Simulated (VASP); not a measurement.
# ErO (P6_3/mmc) in VASP: reference runs, part 2 of 2

VASP 6.6.1. Earlier steps stand in the parts before.

## 3. Single point, PBE, collinear spin, ferromagnetic start

Input file INCAR:

```
SYSTEM = ErO
PREC = Accurate
ENCUT = 520
EDIFF = 1E-7
ISMEAR = -1
SIGMA = 0.05
LREAL = .FALSE.
LASPH = .TRUE.
NELM = 150
ALGO = Normal
ISIF = 2
LWAVE = .FALSE.
LCHARG = .FALSE.
ISPIN = 2
MAGMOM = 3 3 0 0
LORBIT = 11
LMAXMIX = 6
GGA = PE
NBANDS = 40
```

Input file KPOINTS:

```
regular mesh
0
G
  8 8 6
  0 0 0
```

Input file POSCAR:

```
ErO
1.0
    3.9632456893      0.0000000000      0.0000000000
   -1.9816228447      3.4322714484      0.0000000000
    0.0000000000      0.0000000000      4.7608200000
Er O
2 2
Direct
    0.6666666667      0.3333333333      0.2500000000
    0.3333333333      0.6666666667      0.7500000000
    0.6666666667      0.3333333333      0.7500000000
    0.3333333333      0.6666666667      0.2500000000
```

Potentials or basis: VASP PAW PBE potentials, release 64 (Er, O).

Started as:

```console
cat potpaw_PBE.64/Er/POTCAR potpaw_PBE.64/O/POTCAR > POTCAR
mpirun -np 1 vasp_std > vasp.out
```

OUTCAR:

```text
SYSTEM = ErO
   PREC = Accurate
   ENCUT = 520
   EDIFF = 1E-7
   ISMEAR = -1
   LREAL = .FALSE.
   LASPH = .TRUE.
   NELM = 150
   ISIF = 2
   ISPIN = 2
   LORBIT = 11
   GGA = PE

 ion  position               nearest neighbor table
   1  0.667  0.333  0.250-   4 2.29   4 2.29   4 2.29   3 2.38   3 2.38   2 3.30   2 3.30   2 3.30
                             2 3.30   2 3.30   2 3.30
   2  0.333  0.667  0.750-   3 2.29   3 2.29   3 2.29   4 2.38   4 2.38   1 3.30   1 3.30   1 3.30
                             1 3.30   1 3.30   1 3.30
   3  0.667  0.333  0.750-   2 2.29   2 2.29   2 2.29   1 2.38   1 2.38
   4  0.333  0.667  0.250-   1 2.29   1 2.29   1 2.29   2 2.38   2 2.38

  LATTYP: Found a hexagonal cell.
 ALAT       =     3.9632456893
 C/A-ratio  =     1.2012427120

  Lattice vectors:

 A1 = (   3.9632456893,   0.0000000000,   0.0000000000)
 A2 = (  -1.9816228447,   3.4322714484,   0.0000000000)
 A3 = (   0.0000000000,   0.0000000000,   4.7608200000)

Analysis of symmetry for initial positions (statically):
=====================================================================
 Subroutine PRICEL returns:
 Original cell was already a primitive cell.

 Routine SETGRP: Setting up the symmetry group for a
 hexagonal supercell.

 Subroutine GETGRP returns: Found 24 space group operations
 (whereof 12 operations were pure point group operations)
 out of a pool of 24 trial point group operations.

The static configuration has the point symmetry D_3d.
 The point group associated with its full space group is D_6h.

Analysis of symmetry for dynamics (positions and initial velocities):
=====================================================================
 Subroutine PRICEL returns:
 Original cell was already a primitive cell.

 Routine SETGRP: Setting up the symmetry group for a
 hexagonal supercell.

 Subroutine GETGRP returns: Found 24 space group operations
[... 167 lines left out ...]
  ---------------------------------------------------
  free energy    TOTEN  =       -31.61432914 eV

  energy without entropy =      -31.52906567  energy(sigma->0) =      -31.57169740

 E-fermi :   4.3075     XC(G=0): -10.9841

 val. band max:        4.3061655283   @ k =   0.3750   0.2500   0.3333
 cond. band min:       4.3085666811   @ k =   0.3750   0.0000   0.0000
 fundamental gap:      0.0024011528
 Fermi energy:         4.3074616201

 spin component 1

 k-point     1 :       0.0000    0.0000    0.0000
  band No.  band energies     occupation
      1     -45.1342      1.00000
      2     -45.0179      1.00000
      3     -19.8707      1.00000
      4     -19.3643      1.00000
      5     -19.3643      1.00000
      6     -19.0377      1.00000
[... 1021 lines left out ...]
     39      10.6083      0.00000
     40      10.7034      0.00000

 [... further k-points ...]

 spin component 2

 k-point     1 :       0.0000    0.0000    0.0000
  band No.  band energies     occupation
      1     -44.1154      1.00000
      2     -43.9873      1.00000
      3     -19.2156      1.00000
      4     -18.7226      1.00000
      5     -18.7226      1.00000
      6     -18.3706      1.00000
[... 1021 lines left out ...]
     39      10.6185      0.00000
     40      10.8452      0.00000

 [... further k-points ...]
[... 5 lines left out ...]
  --------------------------------------------------------------------------------------
  -------------------------------------------------------------------------------------
  Total        1.5385585      1.5385585      2.4928436     -0.0000000      0.0000000      0.0000000
  in kB       38.0636309     38.0636309     61.6724551     -0.0000000      0.0000000      0.0000000
  external PRESSURE =      45.9332390 kB  Pullay stress =       0.0000000 kB

 VOLUME and BASIS-vectors are now :
 -----------------------------------------------------------------------------
  energy-cutoff  :      520.00
  volume of cell :       64.76
      direct lattice vectors                 reciprocal lattice vectors
     3.963245689  0.000000000  0.000000000     0.252318448  0.145676124  0.000000000
    -1.981622845  3.432271448  0.000000000     0.000000000  0.291352247  0.000000000
     0.000000000  0.000000000  4.760820000     0.000000000  0.000000000  0.210047849

 POSITION                                       TOTAL-FORCE (eV/Angst)
 -----------------------------------------------------------------------------------
      1.98162      1.14409      1.19020        -0.000000      0.000000     -0.000000
     -0.00000      2.28818      3.57062         0.000000      0.000000     -0.000000
      1.98162      1.14409      3.57062         0.000000      0.000000      0.000000
     -0.00000      2.28818      1.19020        -0.000000      0.000000      0.000000
 -----------------------------------------------------------------------------------
    total drift:                               -0.000000      0.000000     -0.000000

  FREE ENERGIE OF THE ION-ELECTRON SYSTEM (eV)
  ---------------------------------------------------
  free  energy   TOTEN  =       -31.6143291403 eV

  energy  without entropy=      -31.5290656690  energy(sigma->0) =      -31.57169740

 total charge

# of ion       s       p       d       f       tot
--------------------------------------------------
    1        2.066   5.826   0.450  11.414  19.755
    2        2.066   5.826   0.450  11.414  19.755
    3        1.560   3.468   0.000   0.000   5.028
    4        1.560   3.468   0.000   0.000   5.028
--------------------------------------------------
tot          7.251  18.588   0.899  22.827  49.565

 magnetization (x)

# of ion       s       p       d       f       tot
--------------------------------------------------
    1       -0.004  -0.028  -0.040   2.394   2.322
    2       -0.004  -0.028  -0.040   2.394   2.322
    3       -0.003  -0.019   0.000   0.000  -0.022
    4       -0.003  -0.019   0.000   0.000  -0.022
--------------------------------------------------
tot         -0.013  -0.094  -0.080   4.787   4.600
```

It took 7.9 min on 1 thread of Intel Xeon 6975P-C (Granite Rapids), shared host; peak memory 0.32 GiB.

Results:

- Free energy: -31.6143 eV
- Pressure: 4.6 GPa
- Band gap on the k mesh: none (metal or under the smearing width)
- Net moment: 4.19 μB per cell
- Site moments: Er +2.32; O -0.02 μB
- Valence electrons inside the program's atomic spheres: Er 19.75; O 5.03

Stress tensor (GPa, compression positive):
```
3.81 0.00 0.00
0.00 3.81 0.00
0.00 0.00 6.17
```

Caveat: the magnetic or orbital state may not be the lowest; spin-orbit coupling is left out, which moves the levels of the heavy elements; without U or exact exchange the f levels are misplaced, which can close gaps and shift moments and volumes.
